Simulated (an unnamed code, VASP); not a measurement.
# ZrS2 in two plane-wave programs

One calculation is typed for both programs; each brings its own data sets and cutoff. How far apart do they land? The cell is taken from a series of VASP runs on this material, whose earlier steps may have relaxed, scaled or displaced it; both programs get it as it stands. Other levels of theory on this material are compared in a session of their own.

Program: the unnamed code. Level of theory: plane waves, with VASP 6.6.1 beside it; band structure at LDA. Results are calculated unless marked as measured.

### Step 1. Starting point

Symmetry: P-3m1, No. 164, trigonal system. Conventional cell: a = 3.597 Å, b = 3.597 Å, c = 5.638 Å, α = 90.00°, β = 90.00°, γ = 120.00°. Nearest to Zr lie 6 S at 2.53 Å. Nearest to S lie 3 Zr at 2.53 Å. Farther neighbours and most contacts between anions are not listed.

### Step 2. VASP: band structure, LDA

Levels along a path test the potential and the projectors away from the mesh points.

Lines of VASP's logs that name or quote its potential files are left out.

The input, INCAR:

```
SYSTEM = ZrS2
PREC = Accurate
ENCUT = 400
EDIFF = 1E-06
NELM = 100
ISMEAR = 0
SIGMA = 0.05
LREAL = .FALSE.
ALGO = Normal
GGA = CA
NBANDS = 25
LORBIT = 11
LWAVE = .FALSE.
LCHARG = .FALSE.
KPAR = 2
```

The input, POSCAR:

```
ZrS2
1.0
    3.5966048044      0.0000000000      0.0000000000
   -1.7983024022      3.1147511279      0.0000000000
    0.0000000000      0.0000000000      5.6381055781
Zr S
1 2
Direct
    0.0000000000      0.0000000000      0.0000000000
    0.6666666700      0.3333333300      0.7424126878
    0.3333333300      0.6666666700      0.2575873122
```

The input, KPOINTS:

```
Automatic mesh
0
Gamma
7 7 4
0 0 0
```

The input, KPOINTS_OPT:

```
Line mode
16
Line-mode
Reciprocal
  0.00000000   0.00000000   0.00000000 GAMMA
  0.50000000   0.00000000   0.00000000 M

  0.50000000   0.00000000   0.00000000 M
  0.33333333   0.33333333   0.00000000 K

  0.33333333   0.33333333   0.00000000 K
  0.00000000   0.00000000   0.00000000 GAMMA

  0.00000000   0.00000000   0.00000000 GAMMA
  0.00000000   0.00000000   0.50000000 A

  0.00000000   0.00000000   0.50000000 A
  0.50000000   0.00000000   0.50000000 L

  0.50000000   0.00000000   0.50000000 L
  0.33333333   0.33333333   0.50000000 H

  0.33333333   0.33333333   0.50000000 H
  0.00000000   0.00000000   0.50000000 A

  0.50000000   0.00000000   0.50000000 L
  0.50000000   0.00000000   0.00000000 M

  0.33333333   0.33333333   0.00000000 K
  0.33333333   0.33333333   0.50000000 H
```

The projector-augmented-wave data sets are Zr_sv and S (LDA family, release 64).

Launch:

```
mpirun -np 2 vasp_std
```

Numbers of over 12 decimals in the logs are rounded to 6 here.

The log of the run:

```text
[banner, memory and clock lines left out]
running    2 mpi-ranks, on    1 nodes
 distrk:  each k-point on    1 cores,    2 groups
 distr:  one band on    1 cores,    1 groups

 POSCAR found type information on POSCAR ZrS
 POSCAR found :  2 types and       3 ions
 LDA part: xc-table for (Slater(with rela. corr.)+CA(PZ))
 , standard interpolation
 POSCAR, INCAR and KPOINTS ok, starting setup
 FFT: planning ... GRIDC
 FFT: planning ... GRID_SOFT
 FFT: planning ... GRID
 WAVECAR not read
 entering main loop
       N       E                     dE             d eps       ncg     rms          rms(c)
DAV:   1     0.131558265498E+03    0.13156E+03   -0.10067E+04  1400   0.732E+02
DAV:   2    -0.178991700402E+02   -0.14946E+03   -0.14375E+03  1680   0.211E+02
DAV:   3    -0.251834313626E+02   -0.72843E+01   -0.72136E+01  2253   0.411E+01
DAV:   4    -0.253306757700E+02   -0.14724E+00   -0.14707E+00  1904   0.503E+00
DAV:   5    -0.253322487661E+02   -0.15730E-02   -0.15729E-02  2022   0.521E-01    0.176E+01
DAV:   6    -0.234984838821E+02    0.18338E+01   -0.44222E+00  1528   0.101E+01    0.829E+00
DAV:   7    -0.233993956819E+02    0.99088E-01   -0.37010E-01  1654   0.308E+00    0.392E+00
DAV:   8    -0.233938666792E+02    0.55290E-02   -0.79733E-02  1804   0.130E+00    0.816E-01
DAV:   9    -0.233914823522E+02    0.23843E-02   -0.64146E-03  1640   0.489E-01    0.406E-01
DAV:  10    -0.233914491953E+02    0.33157E-04   -0.17082E-03  1697   0.210E-01    0.195E-01
DAV:  11    -0.233914218653E+02    0.27330E-04   -0.93379E-05  1627   0.557E-02    0.510E-02
DAV:  12    -0.233914225684E+02   -0.70316E-06   -0.14193E-05  1658   0.253E-02    0.105E-02
DAV:  13    -0.233914224040E+02    0.16442E-06   -0.10533E-06  1101   0.689E-03
   1 F= -.23391422E+02 E0= -.23391422E+02  d E =-.102505E-11
 Start KPOINTS_OPT (optional k-point list driver)
k-point batch [1-28\144]
       N       E                     dE             ncg
DAV:   1    -0.146497782766E+04   -0.16232E+05     1408
DAV:   2    -0.556509422468E+04   -0.41001E+04     1713
DAV:   3    -0.576366698051E+04   -0.19857E+03     2202
DAV:   4    -0.576797376088E+04   -0.43068E+01     1942
DAV:   5    -0.576802823019E+04   -0.54469E-01     1910
DAV:   6    -0.576802891835E+04   -0.68816E-03     1904
DAV:   7    -0.576802893383E+04   -0.15483E-04     1806
DAV:   8    -0.576802893413E+04   -0.29981E-06     1264
[...]
k-point batch [141-144\144]
       N       E                     dE             ncg
DAV:   1     0.179530809357E+05   -0.34248E+04      200
DAV:   2     0.173688774585E+05   -0.58420E+03      255
DAV:   3     0.173391543343E+05   -0.29723E+02      327
DAV:   4     0.173382319513E+05   -0.92238E+00      264
DAV:   5     0.173382220926E+05   -0.98587E-02      237
DAV:   6     0.173382219297E+05   -0.16291E-03      264
DAV:   7     0.173382219250E+05   -0.46455E-05      260
DAV:   8     0.173382219250E+05   -0.50797E-07      192
```

From OUTCAR (step 2):

```text
ion  position               nearest neighbor table
   1  0.000  0.000  0.000-   2 2.53   3 2.53   3 2.53   2 2.53   2 2.53   3 2.53
   2  0.667  0.333  0.742-   1 2.53   1 2.53   1 2.53
   3  0.333  0.667  0.258-   1 2.53   1 2.53   1 2.53

  LATTYP: Found a hexagonal cell.
 ALAT       =     3.5966048044
 C/A-ratio  =     1.5676188752

 Subroutine GETGRP returns: Found 12 space group operations
 (whereof 12 operations were pure point group operations)

The static configuration has the point symmetry D_3d.

 Found     28 irreducible k-points:

   k-points           NKPTS =     28   k-points in BZ     NKDIM =     28   number of bands    NBANDS=     25

   dimension x,y,z NGX =    24 NGY =   24 NGZ =   40
   dimension x,y,z NGXF=    48 NGYF=   48 NGZF=   80

   ENCUT  =  400.0 eV  29.40 Ry    5.42 a.u.   5.87  5.87  9.19*2*pi/ulx,y,z

   NELECT =      24.0000    total number of electrons

 k-points in reciprocal lattice and weights: Automatic mesh
   0.00000000  0.00000000  0.00000000       0.005
   0.14285714  0.00000000  0.00000000       0.031
   0.28571429  0.00000000  0.00000000       0.031
   0.42857143  0.00000000  0.00000000       0.031
   0.14285714  0.14285714  0.00000000       0.031
   0.28571429  0.14285714  0.00000000       0.061
   0.42857143  0.14285714  0.00000000       0.031
   0.28571429  0.28571429  0.00000000       0.031
   0.00000000  0.00000000  0.25000000       0.010
[...]
0.42857143  0.14285714  0.50000000       0.031
   0.28571429  0.28571429  0.50000000       0.031

 average (electrostatic) potential at core
       1 -78.0707       2 -85.6626       3 -85.6626

 E-fermi :   5.8543

 k-point     1 :       0.0000    0.0000    0.0000
  band No.  band energies     occupation
    ...
      8       2.4561      2.00000
      9       2.4561      2.00000
     10       5.3138      2.00000
     11       5.3138      2.00000
     12       5.5675      2.00000
     13       6.8405      0.00000
     14       6.8405      0.00000
     15       7.5256      0.00000
     16      10.1850      0.00000
     17      10.1850      0.00000
    ...

 k-point     2 :       0.1429    0.0000    0.0000
  band No.  band energies     occupation
    ...
      8       2.2821      2.00000
      9       2.5875      2.00000
     10       4.0350      2.00000
     11       4.7544      2.00000
     12       5.4141      2.00000
     13       6.8763      0.00000
     14       7.4586      0.00000
     15       7.7873      0.00000
     16       9.9356      0.00000
     17      10.2164      0.00000
    ...

 k-point     3 :       0.2857    0.0000    0.0000
  band No.  band energies     occupation
    ...
      8       1.9879      2.00000
      9       2.4781      2.00000
     10       2.7965      2.00000
     11       4.1666      2.00000
     12       4.5178      2.00000
     13       6.5304      0.00000
     14       8.1649      0.00000
     15       8.4497      0.00000
     16      10.6772      0.00000
     17      10.7260      0.00000
    ...

  Total        0.0002084      0.0002084     -0.0051934      0.0000000     -0.0000000     -0.0000000
  in kB        0.0052859      0.0052859     -0.1317392      0.0000000     -0.0000000     -0.0000000
  external PRESSURE =      -0.0403892 kB  Pullay stress =       0.0000000 kB

  energy-cutoff  :      400.00
  volume of cell :       63.16
      direct lattice vectors                 reciprocal lattice vectors
     3.596604804  0.000000000  0.000000000     0.278040000  0.160526469  0.000000000
    -1.798302402  3.114751128  0.000000000     0.000000000  0.321052938  0.000000000
     0.000000000  0.000000000  5.638105578     0.000000000  0.000000000  0.177364540

 POSITION                                       TOTAL-FORCE (eV/Angst)
 -----------------------------------------------------------------------------------
      0.00000      0.00000      0.00000        -0.000000      0.000000     -0.000000
      1.79830      1.03825      4.18580         0.000000     -0.000000      0.006323
     -0.00000      2.07650      1.45230         0.000000      0.000000     -0.006323
 -----------------------------------------------------------------------------------
    total drift:                                0.000000      0.000000      0.000000

  FREE ENERGIE OF THE ION-ELECTRON SYSTEM (eV)
  ---------------------------------------------------
  free  energy   TOTEN  =       -23.3914224040 eV

  energy  without entropy=      -23.3914224040  energy(sigma->0) =      -23.39142240

 total charge
# of ion       s       p       d       tot
------------------------------------------
    1        2.181   6.031   1.524   9.735
    2        1.346   2.404   0.000   3.750
    3        1.346   2.404   0.000   3.750
--------------------------------------------------
tot          4.872  10.839   1.524  17.235

[... 3 further parts left out ...]
```

The run ends at a pressure of 0.00 GPa, with forces up to 0.0063 eV/Å.

### Step 3. The unnamed code: band structure, LDA

The unnamed code runs on its default PAW (the set named soft_2) files.

The same cell, functional (in two slightly different forms), mesh and smearing now go to the unnamed code, which takes its cutoff from its data sets.

The input, input.yaml:

```yaml
crystal:
  lattice:
    - [3.5966048044, 0.0, 0.0]
    - [-1.7983024022, 3.1147511279, 0.0]
    - [0.0, 0.0, 5.6381055781]
  atoms:
    - { symbol: Zr, position: [0.0, 0.0, 0.0] }
    - { symbol: S, position: [0.66666667, 0.33333333, 0.7424126878] }
    - { symbol: S, position: [0.33333333, 0.66666667, 0.2575873122] }
hamiltonian:
  xc: lda
  pseudopotentials: { kind: paw }
kpoints:
  mp_grid: { grid: [7, 7, 4] }
  band_path:
    path:
      - [0.0, 0.0, 0.0]
      - [0.13333, 0.0, 0.0]
      - [0.3, 0.0, 0.0]
      - [0.46667, 0.0, 0.0]
      - [0.46667, 0.06667, 0.0]
      - [0.41111, 0.17778, 0.0]
      - [0.35556, 0.28889, 0.0]
      - [0.28889, 0.28889, 0.0]
      - [0.17778, 0.17778, 0.0]
      - [0.06667, 0.06667, 0.0]
      - [0.0, 0.0, 0.03333]
      - [0.0, 0.0, 0.2]
      - [0.0, 0.0, 0.36667]
      - [0.0, 0.0, 0.5]
      - [0.16667, 0.0, 0.5]
      - [0.3, 0.0, 0.5]
      - [0.46667, 0.0, 0.5]
      - [0.5, 0.0, 0.5]
      - [0.46667, 0.06667, 0.5]
      - [0.41111, 0.17778, 0.5]
      - [0.35556, 0.28889, 0.5]
      - [0.28889, 0.28889, 0.5]
      - [0.17778, 0.17778, 0.5]
      - [0.06667, 0.06667, 0.5]
      - [0.5, 0.0, 0.46667]
      - [0.5, 0.0, 0.3]
      - [0.5, 0.0, 0.13333]
      - [0.33333, 0.33333, 0.0]
      - [0.33333, 0.33333, 0.16667]
      - [0.33333, 0.33333, 0.33333]
      - [0.33333, 0.33333, 0.5]
    npoints: 1
scf:
  occupations: { method: gaussian, width: 0.05 }
  n_extra_bands: 7
output:
  forces: true
  stress: true
  eigenvalues: true
```

Launch:

```
dft run input.yaml --threads 2 --pin off --max-ram 4608MiB --backend cpu --events-out ev --progress --plain --runs-dir out
```

The log of the run:

```text
scf.n_extra_bands = 7 over 12 filled bands (N_el = 24.0): the run solves 19 bands
Engine: dft, aarch64-unknown-linux-gnu
Pseudopotentials: kind: paw
Pseudopotential: Zr, paw, valence charge 12, recommended cutoff 420 eV (normal), Zr.paw
Pseudopotential: S, paw, valence charge 6, recommended cutoff 420 eV (normal), S.paw
Functional definition: SPW92
  exchange = slater_x
  correlation = pw_c
Crystal: 3 atoms, lattice volume = 63.161 Å³
Basis set: ecut = 420 eV, 1231 PW (Γ)
Bands: 19, of which v1, the nominal top of the filled ones, is band 12 counted from 1 (11 counted from 0)
Symmetry: 12 space group operations
Space group: P-3m1 (ITA 164), of the structure as read, at distance tolerance 4.0e-5 Å
k-points: 28 of 196
Non-local potential: Zr, projectors of the file, l = 0: 3, l = 1: 2, l = 2: 2, l = 3: 2
Non-local potential: S, projectors of the file, l = 0: 2, l = 1: 2, l = 2: 2
PAW form: soft (Blöchl's): semilocal exchange-correlation on the pseudo side does not see the compensation charge
PAW frozen core: Zr, regenerated for the run's functional, and the local potential with it (the file was generated under x = pbe(κ = 0.804, μ = 0.219515), c = pbe(β = 0.066725))
PAW frozen core: S, regenerated for the run's functional, and the local potential with it (the file was generated under x = pbe(κ = 0.804, μ = 0.219515), c = pbe(β = 0.066725))
PAW one-centre angular grid: Zr, 590 points (default); XC on 64 Gauss nodes
PAW one-centre angular grid: S, 110 points (default); XC on 64 Gauss nodes
Initial density: superposition of atomic densities (neutral atoms: chi_scale 0, normalization atom), corrected by the library's trained network
Initial wavefunctions: pseudopotential atomic-orbital guess
Functional: x = slater, c = lda
SCF iter   1: F=—  HF=-5821.277616 eV  |F-HF|=—  |Δ(HF+E_count)|=         —  Δρ=6.47e-3  dr2=3.70e-2  ethr=1.77e-3  ⟨swp⟩=5.5  Hψ=2874  notcnv=0
preconditioner: auto → Resta (q_TF=auto, 2.322 Å⁻¹)  ε∞=4.8  [insulator: Δε(μ)=0.442 eV  Ē_g=9.567 eV  σ=0.050 eV  W_gap=1.00  n_scr=22 (ndim 8)  ℏωp=18.7 eV  f_vac=0.007  D(μ)=0.00/eV (n_scr^D=0)  ε∞_Penn≈4.8]
SCF iter   2: F=—  HF=-5821.272482 eV  |F-HF|=—  |Δ(HF+E_count)|=   5.13e-3  Δρ=3.68e-3  dr2=1.15e-2  ethr=1.54e-4  ⟨swp⟩=1.0  Hψ=756  notcnv=0  defer=19
SCF iter   3: F=—  HF=-5821.270358 eV  |F-HF|=—  |Δ(HF+E_count)|=   2.12e-3  Δρ=4.34e-4  dr2=1.48e-4  ethr=4.79e-5  ⟨swp⟩=1.8  Hψ=607  notcnv=0  defer=19
SCF iter   4: F=—  HF=-5821.270335 eV  |F-HF|=—  |Δ(HF+E_count)|=   2.34e-5  Δρ=8.78e-5  dr2=5.71e-6  ethr=6.18e-7  ⟨swp⟩=2.1  Hψ=689  notcnv=0  defer=19
SCF iter   5: F=—  HF=-5821.270335 eV  |F-HF|=—  |Δ(HF+E_count)|=   1.54e-7  Δρ=2.28e-5  dr2=9.77e-7  ethr=2.38e-8  ⟨swp⟩=2.0  Hψ=672  notcnv=0  defer=19
SCF iter   6: F=-5821.270335 eV  HF=-5821.270335 eV  |F-HF|=4.12e-8  |Δ(HF+E_count)|=   1.16e-7  Δρ=6.03e-6  dr2=6.74e-8  ethr=4.17e-10  ⟨swp⟩=7.3  Hψ=2565  notcnv=0
SCF 1 converged in 6 iterations: F = -5821.270335 eV  dr2 = 6.74e-8
  greatest PAW one-centre occupation: 0.997 electrons in one spin orbital (limit 2), on the Zr atom at site 0 (counted from 0), in its partial waves of l = 0
NSCF: frozen V_eff on 31 k-points
SCF converged after 6 iterations
Free energy (F): -5821.270335 eV
Harris-Foulkes:  -5821.270335 eV  (|F-HF|=4.12e-8)
Internal energy: -5821.270335 eV  (E = F + TS)
E sigma→0 (E₀):  -5821.270335 eV
Fermi energy:    8.369349 eV
--- Per-component energies (eV) ---
  E_band       = -145.946136
  E_kinetic    = 549.904723
  E_local      = -1198.053038  (includes V_loc(G=0)·N_el)
  E_nonlocal   = 141.044451
  E_hartree    = 411.513500
  E_xc         = -354.620117
  E_vxc        = -368.140452  (∫ρ·V_xc dr)
  E_paw        = -3986.190628  (= ΣΔE_a)
  E_vpaw       = -93.734800  (= ΣTr[D̂ρ^β])
  E_aug_tail   = 0.000025  (compensation charges beyond the density's cutoff)
  E_ewald      = -1385.546046
  E_core_change = 0.676796  (= ΣΔE_core)
  E_smearing   = -0.000000  (= −TS)
  E_closure    = 0.000000  (closes the sum)
  Σ components = -5821.270335   (vs F -5821.270335, Δ=0.00e0)
--- Forces (eV/Å), atoms counted from 1 ---
  atom   1  Zr     0.00000000     0.00000000     0.00000000
  atom   2  S     -0.00000000     0.00000000     0.02706177
  atom   3  S     -0.00000000    -0.00000000    -0.02706177
  max |Σ_I F_I| component: 3.70e-17 eV/Å
--- Stress (GPa, compression-positive) ---
       -0.039024       0.000000       0.000000
       -0.000000      -0.039024       0.000000
       -0.000000       0.000000      -0.065464
  P = ⅓ Tr σ = -0.0478 GPa (-0.478 kbar)
--- Band table (eV; the first three rows and the last of 28) ---
  k-point 0: bands = [... 8 lower, 5.0018, 7.8586, 7.8586, 8.1161, 9.3871, 9.3871, 10.0746, 12.7223, ... 3 higher]
  k-point 1: bands = [... 8 lower, 5.0352, 7.0162, 7.7366, 7.7366, 9.3560, 9.3560, 10.4135, 13.0221, ... 3 higher]
  k-point 2: bands = [... 8 lower, 5.0705, 5.7148, 7.6196, 7.6196, 9.3238, 9.3238, 10.5449, 13.3559, ... 3 higher]
  k-point 27: bands = [... 8 lower, 5.0961, 5.4305, 6.0795, 6.2389, 10.0395, 10.3713, 11.1987, 13.1693, ... 3 higher]
```

It took 3 s on 2 threads of Arm Neoverse N1, shared host; peak memory 0.32 GiB.

In the SCF lines HF is the Harris–Foulkes energy and dr2 the Hartree energy of the density residual, in eV; the loop may stop once dr2 is under the threshold and the program's other checks hold. Hψ counts applications of the Hamiltonian.

### Step 4. Comparison

Known differences besides the potentials themselves: the two LDA forms differ slightly; the cutoff is 420 eV in the unnamed code and 400 eV in VASP; VASP's log shows a relativistic correction to its local exchange, the unnamed code's none. Total energies have different zeros and are not compared.

Compared:

| quantity | unnamed code | VASP | difference |
| --- | --- | --- | --- |
| pressure (GPa) | -0.05 | 0.00 | -0.04 |
| gap over the path points (eV) | 0.442 | 0.441 | +0.002 |

Levels at points of the path, from each program's valence-band top (eV; 4 filled, then empty):

| k (reciprocal lattice) | unnamed code | VASP |
| --- | --- | --- |
| 0.000 0.000 0.000 | -3.11 -0.26 -0.26 0.00 1.27 1.27 1.96 | -3.11 -0.25 -0.25 0.00 1.27 1.27 1.96 |
| 0.133 0.000 0.000 | -3.00 -1.41 -0.77 -0.12 1.32 1.83 2.18 | -3.00 -1.41 -0.76 -0.12 1.32 1.83 2.19 |
| 0.300 0.000 0.000 | -3.11 -2.76 -1.44 -1.17 0.93 2.65 2.95 | -3.11 -2.76 -1.43 -1.17 0.93 2.65 2.96 |
| 0.467 0.000 0.000 | -2.78 -2.77 -2.31 -1.56 0.69 3.14 3.52 | -2.78 -2.77 -2.31 -1.55 0.69 3.15 3.52 |
| 0.467 0.067 0.000 | -2.92 -2.55 -2.25 -1.81 0.90 3.13 3.46 | -2.92 -2.54 -2.25 -1.80 0.90 3.13 3.47 |
| 0.411 0.178 0.000 | -2.81 -2.67 -2.45 -1.84 1.61 3.03 3.17 | -2.81 -2.67 -2.45 -1.83 1.61 3.04 3.17 |
| 0.356 0.289 0.000 | -3.66 -2.48 -2.44 -1.64 1.96 3.01 3.04 | -3.66 -2.49 -2.45 -1.64 1.97 3.02 3.05 |
| 0.289 0.289 0.000 | -3.52 -2.56 -2.48 -1.61 1.94 2.91 3.11 | -3.51 -2.56 -2.49 -1.61 1.94 2.91 3.12 |
| 0.178 0.178 0.000 | -3.42 -2.66 -2.13 -0.95 1.49 2.28 3.24 | -3.42 -2.66 -2.13 -0.95 1.50 2.28 3.24 |
| 0.067 0.067 0.000 | -3.03 -1.14 -0.73 -0.07 1.53 1.54 2.15 | -3.02 -1.14 -0.73 -0.07 1.53 1.54 2.15 |

At this near-relaxed geometry the largest component of a force difference is 21 meV/Å. Among the levels compared at these points, filled levels agree within 11 meV and empty ones within 7 meV. The unnamed code's pressure holds a Pulay correction of 0.02 GPa; VASP's holds none.

### Step 5. Summary of results

```json
{"difference in gap over the path points (band structure, LDA)": "0.0018 eV", "r.m.s. force difference (band structure, LDA)": "9.8 meV/Å"}
```

The r.m.s. force difference is 9.8 meV/Å (band structure, LDA), within the 12 meV/Å picked in this series as the mark of a large difference. 3 further runs of this series are not shown here. Such differences can come from data sets, numerical settings and the points named under the comparisons, not from the functional's error against experiment.

[Lines on the potential files, build, host, timing and source positions are cut from VASP's logs without a mark.]

[Logs are printed without paths, hosts, clocks, repeated set-up lines and the standing remarks that a program may print on its own settings, such as how far it seeks lower states.]

[Hosts, paths, dates, database ids (printed as entryN), source tags and the programs' standing remarks are cut or masked in the printed files.]
